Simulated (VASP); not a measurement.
# Cs2Se3 (Cmc2_1) in VASP: single point with LDA

Aim: the single point of Cs2Se3 with LDA.

Program: VASP 6.6.1. These are calculated values, not measurements. Logs are shortened: lines on timing, memory, paths and dates and some standing lists are left out, and cuts for length are marked.

**1. The cell of the first run**

It takes space group Cmc2_1 (No. 36, orthorhombic). Conventional cell: a = 7.540 Å, b = 11.363 Å, c = 7.757 Å, α = 90.00°, β = 90.00°, γ = 90.00°. Within 4.6 Å of Cs (site symmetry m) lie 10 Se at 3.46 to 4.31 Å and 7 Cs at 4.17 to 4.55 Å. Cs (site symmetry m) has 11 Se at 3.47 to 4.50 Å and 7 Cs at 4.17 to 4.55 Å within 4.6 Å. Within 3.2 Å of Se (site symmetry 1) lie 1 Se at 2.39 Å. Se (site symmetry m) has 2 Se at 2.39 Å within 3.2 Å.

**2. Single point, LDA**

File INCAR:

```
ALGO = Normal
EDIFF = 1E-7
ENCUT = 520
ISIF = 2
ISMEAR = -1
LASPH = True
LCHARG = False
LREAL = False
LWAVE = False
NBANDS = 47
NELM = 100
PREC = Accurate
SIGMA = 0.01
```

File KPOINTS:

```
k-points
0
Gamma
  4 4 3
```

File POSCAR:

```
Cs2Se3
1.0
    3.7699754489     -5.6813744885      0.0000000000
    3.7699754489      5.6813744885      0.0000000000
    0.0000000000      0.0000000000      7.7565328069
Cs Se
4 6
Direct
    0.4226256362      0.5773743638      0.8209636962
    0.5773743638      0.4226256362      0.3209636962
    0.9120303903      0.0879696097      0.5412757178
    0.0879696097      0.9120303903      0.0412757178
    0.4209186422      0.0762804344      0.6732296754
    0.5790813578      0.9237195656      0.1732296754
    0.9237195656      0.5790813578      0.6732296754
    0.0762804344      0.4209186422      0.1732296754
    0.7835002048      0.2164997952     -0.0076987649
    0.2164997952      0.7835002048      0.4923012351
```

Potentials or basis: VASP PAW LDA potentials, release 64 (Cs_sv, Se).

Started as:

```
cat potpaw_LDA.64/Cs_sv/POTCAR potpaw_LDA.64/Se/POTCAR > POTCAR
mpirun -np 1 vasp_std > vasp.out
```

OUTCAR:

```text
EDIFF = 1E-7
   ENCUT = 520
   ISIF = 2
   ISMEAR = -1
   LASPH = True
   LREAL = False
   NELM = 100
   PREC = Accurate

 ion  position               nearest neighbor table
   1  0.423  0.577  0.821-
   2  0.577  0.423  0.321-
   3  0.912  0.088  0.541-
   4  0.088  0.912  0.041-
   5  0.421  0.076  0.673-  10 2.39
   6  0.579  0.924  0.173-   9 2.39
   7  0.924  0.579  0.673-  10 2.39
   8  0.076  0.421  0.173-   9 2.39
   9  0.784  0.216  0.992-   6 2.39   8 2.39
  10  0.216  0.784  0.492-   5 2.39   7 2.39

  LATTYP: Found a base centered orthorhombic cell.
 ALAT       =     7.5399508978
 B/A-ratio  =     1.5070056995
 C/A-ratio  =     1.0287245782

  Lattice vectors:

 A1 = (   3.7699754489,  -5.6813744885,   0.0000000000)
 A2 = (   3.7699754489,   5.6813744885,   0.0000000000)
 A3 = (   0.0000000000,   0.0000000000,   7.7565328069)

Analysis of symmetry for initial positions (statically):
=====================================================================
 Subroutine PRICEL returns:
 Original cell was already a primitive cell.

 Routine SETGRP: Setting up the symmetry group for a
 base centered orthorhombic supercell.

 Subroutine GETGRP returns: Found  4 space group operations
 (whereof  2 operations were pure point group operations)
 out of a pool of  8 trial point group operations.

The static configuration has the point symmetry C_1h.
 The point group associated with its full space group is C_2v.

Analysis of symmetry for dynamics (positions and initial velocities):
=====================================================================
 Subroutine PRICEL returns:
 Original cell was already a primitive cell.

 Routine SETGRP: Setting up the symmetry group for a
 base centered orthorhombic supercell.

 Subroutine GETGRP returns: Found  4 space group operations
 (whereof  2 operations were pure point group operations)
 out of a pool of  8 trial point group operations.

The dynamic configuration has the point symmetry C_1h.
 The point group associated with its full space group is C_2v.

 Subroutine INISYM returns: Found  4 space group operations
 (whereof  2 operations are pure point group operations),
 and found     1 'primitive' translations

[... 101 lines left out ...]
   EDIFFG = 0.1E-05   stopping-criterion for IOM
   NSW    =      0    number of steps for IOM
   IBRION =     -1    ionic relax: 0-MD 1-quasi-New 2-CG
   NFREE  =      0    steps in history (QN), initial steepest desc. (CG)
   ISIF   =      2    stress and relaxation
   ISYM   =      2    0-nonsym 1-usesym 2-fastsym
   POTIM  = 0.5000    time-step for ionic-motion
   TEBEG  =    0.0;   TEEND  =   0.0 temperature during run
   PSTRESS=    0.0 pullay stress
   NELECT =      72.0000    total number of electrons
   NUPDOWN=      -1.0000    fix difference up-down
   EMIN   =  10.00;   EMAX   =-10.00  energy-range for DOS
   EFERMI =   0.00;   METHOD = LEGACY
   ISMEAR =    -1;   SIGMA  =   0.01  broadening in eV -4-tet -1-fermi 0-gaus
   EFERMI_NEDOS =   21; number of points for ismear=-14 and -15
   IALGO  =     38    algorithm
   IMIX   =      4    mixing-type and parameters
     AMIX     =   0.40;   BMIX     =  1.00
     AMIX_MAG =   1.60;   BMIX_MAG =  1.00
  volume/ion in A,a.u.               =      33.23       224.23
  Fermi-wavevector in a.u.,A,eV,Ry     =   0.983307  1.858181 13.155374  0.966893
  Thomas-Fermi vector in A             =   2.114455
   LORBIT       =      0    0 simple, 1 ext, 2 COOP (PROOUT), +10 PAW based schemes
   GGA     = CA    functional components
   LHFCALC =     F    Hartree Fock is set to
   AEXX    =    0.0000 exact exchange contribution
   IVDW    =     0    specifies the selected vdW correction
   LEPSILON=     F    determine dielectric tensor
   LRPA    =     F    only Hartree local field effects (RPA)
 non-spin polarized calculation
  energy-cutoff  :      520.00
  volume of cell :      332.27
 maximum number of plane-waves:      8972
 NGX is ok and might be reduce to    54
   NGX = 25   NGY = 25   NGZ = 29

 number of electron      72.0000005 magnetization

 Free energy of the ion-electron system (eV)
  ---------------------------------------------------
  ext. energy  EPLUGINS =         0.00000000
  ---------------------------------------------------
  free energy    TOTEN  =       -37.59305281 eV

  energy without entropy =      -37.59305281  energy(sigma->0) =      -37.59305281

 E-fermi :   2.3340     XC(G=0):  -8.9182

 val. band max:        2.0613657328   @ k =   0.2500   0.2500   0.0000
 cond. band min:       2.7327246987   @ k =   0.5000   0.5000   0.0000
 fundamental gap:      0.6713589659
 Fermi energy:         2.3340004272

 k-point     1 :       0.0000    0.0000    0.0000
  band No.  band energies     occupation
      1     -19.0552      2.00000
      2     -18.9849      2.00000
      3     -18.7818      2.00000
      4     -18.7464      2.00000
      5     -12.2773      2.00000
      6     -12.0832      2.00000
[... 689 lines left out ...]
     46       7.0405      0.00000
     47       7.1351      0.00000

------------------------ aborting loop because EDIFF is reached ----------------------------------------

  FORCE on cell =-STRESS in cart. coord.  units (eV):
  Direction    XX          YY          ZZ          XY          YZ          ZX
  --------------------------------------------------------------------------------------
  -------------------------------------------------------------------------------------
  Total        0.3742263      0.3389465      0.3413468      0.0000000      0.0000000      0.0000000
  in kB        1.8044937      1.6343769      1.6459506      0.0000000      0.0000000      0.0000000
  external PRESSURE =       1.6949404 kB  Pullay stress =       0.0000000 kB

 VOLUME and BASIS-vectors are now :
 -----------------------------------------------------------------------------
  energy-cutoff  :      520.00
  volume of cell :      332.27
      direct lattice vectors                 reciprocal lattice vectors
     3.769975449 -5.681374489  0.000000000     0.132626858 -0.088006872  0.000000000
     3.769975449  5.681374489  0.000000000     0.132626858  0.088006872  0.000000000
     0.000000000  0.000000000  7.756532807     0.000000000  0.000000000  0.128923583

 POSITION                                       TOTAL-FORCE (eV/Angst)
 -----------------------------------------------------------------------------------
      3.76998      0.87919      6.36783        -0.000000     -0.010440     -0.004195
      3.76998     -0.87919      2.48957        -0.000000      0.010440     -0.004195
      3.76998     -4.68180      4.19842        -0.000000      0.007511      0.006085
      3.76998      4.68180      0.32016        -0.000000     -0.007511      0.006085
      1.87443     -1.95802      5.22193         0.027871      0.002115      0.023494
      5.66552      1.95802      1.34366        -0.027871     -0.002115      0.023494
      5.66552     -1.95802      5.22193        -0.027871      0.002115      0.023494
      1.87443      1.95802      1.34366         0.027871     -0.002115      0.023494
      3.76998     -3.22134      7.69682        -0.000000      0.020848     -0.048879
      3.76998      3.22134      3.81855        -0.000000     -0.020848     -0.048879
 -----------------------------------------------------------------------------------
    total drift:                               -0.000000     -0.000000      0.000663

  FREE ENERGIE OF THE ION-ELECTRON SYSTEM (eV)
  ---------------------------------------------------
  free  energy   TOTEN  =       -37.5930528078 eV

  energy  without entropy=      -37.5930528078  energy(sigma->0) =      -37.59305281
```

OSZICAR:

```text
N       E                     dE             d eps       ncg     rms          rms(c)
DAV:   1     0.460607042145E+03    0.46061E+03   -0.29561E+04  1316   0.129E+03
DAV:   2     0.615874333600E+01   -0.45445E+03   -0.44196E+03  1691   0.217E+02
DAV:   3    -0.382701983405E+02   -0.44429E+02   -0.44217E+02  1632   0.749E+01
DAV:   4    -0.389467560919E+02   -0.67656E+00   -0.67522E+00  1640   0.105E+01
DAV:   5    -0.389536009106E+02   -0.68448E-02   -0.68435E-02  1554   0.105E+00    0.865E+00
DAV:   6    -0.377993454553E+02    0.11543E+01   -0.16530E+00  1545   0.430E+00    0.505E+00
DAV:   7    -0.376098012016E+02    0.18954E+00   -0.11281E+00  1636   0.303E+00    0.173E+00
DAV:   8    -0.375939716176E+02    0.15830E-01   -0.69516E-02  1617   0.998E-01    0.548E-01
DAV:   9    -0.375930549706E+02    0.91665E-03   -0.10909E-02  1515   0.403E-01    0.149E-01
DAV:  10    -0.375930126873E+02    0.42283E-04   -0.11328E-03  1618   0.107E-01    0.746E-02
DAV:  11    -0.375930536068E+02   -0.40919E-04   -0.30414E-04  1554   0.651E-02    0.237E-02
DAV:  12    -0.375930511257E+02    0.24811E-05   -0.11366E-04  1649   0.382E-02    0.139E-02
DAV:  13    -0.375930529882E+02   -0.18625E-05   -0.15488E-05  1608   0.126E-02    0.512E-03
DAV:  14    -0.375930527982E+02    0.19005E-06   -0.12621E-06  1610   0.396E-03    0.256E-03
DAV:  15    -0.375930528078E+02   -0.96302E-08   -0.27822E-07  1482   0.175E-03
   1 F= -.37593053E+02 E0= -.37593053E+02  d E =-.520706E-13
```

stdout:

```text
POSCAR found type information on POSCAR CsSe
 POSCAR found :  2 types and      10 ions
 scaLAPACK will be used
 LDA part: xc-table for (Slater(with rela. corr.)+CA(PZ))
 , standard interpolation
 POSCAR, INCAR and KPOINTS ok, starting setup
 FFT: planning ... GRIDC
 FFT: planning ... GRID_SOFT
 FFT: planning ... GRID
 WAVECAR not read
 entering main loop
```

It took 8 min on 1 thread of Intel Xeon Platinum 8375C at 2.90GHz (Ice Lake), shared host; peak memory 0.41 GiB.

What came out:

```
Free energy            : -37.5931 eV
Pressure               : 0.2 GPa
Largest force          : 0.053 eV/Å
Band gap on the k mesh : 0.67 eV (least direct gap 0.87 eV)
```

Forces on the atoms (eV/Å):
```
Cs   0.000 -0.010 -0.004
Cs   0.000  0.010 -0.004
Cs   0.000  0.008  0.006
Cs   0.000 -0.008  0.006
Se   0.028  0.002  0.023
Se  -0.028 -0.002  0.023
Se  -0.028  0.002  0.023
Se   0.028 -0.002  0.023
Se   0.000  0.021 -0.049
Se   0.000 -0.021 -0.049
```

Caveat: semilocal functionals underestimate gaps, and a narrow one can read as zero; spin-orbit coupling is left out, which moves the levels of the heavy elements. A k mesh can miss the band edges.
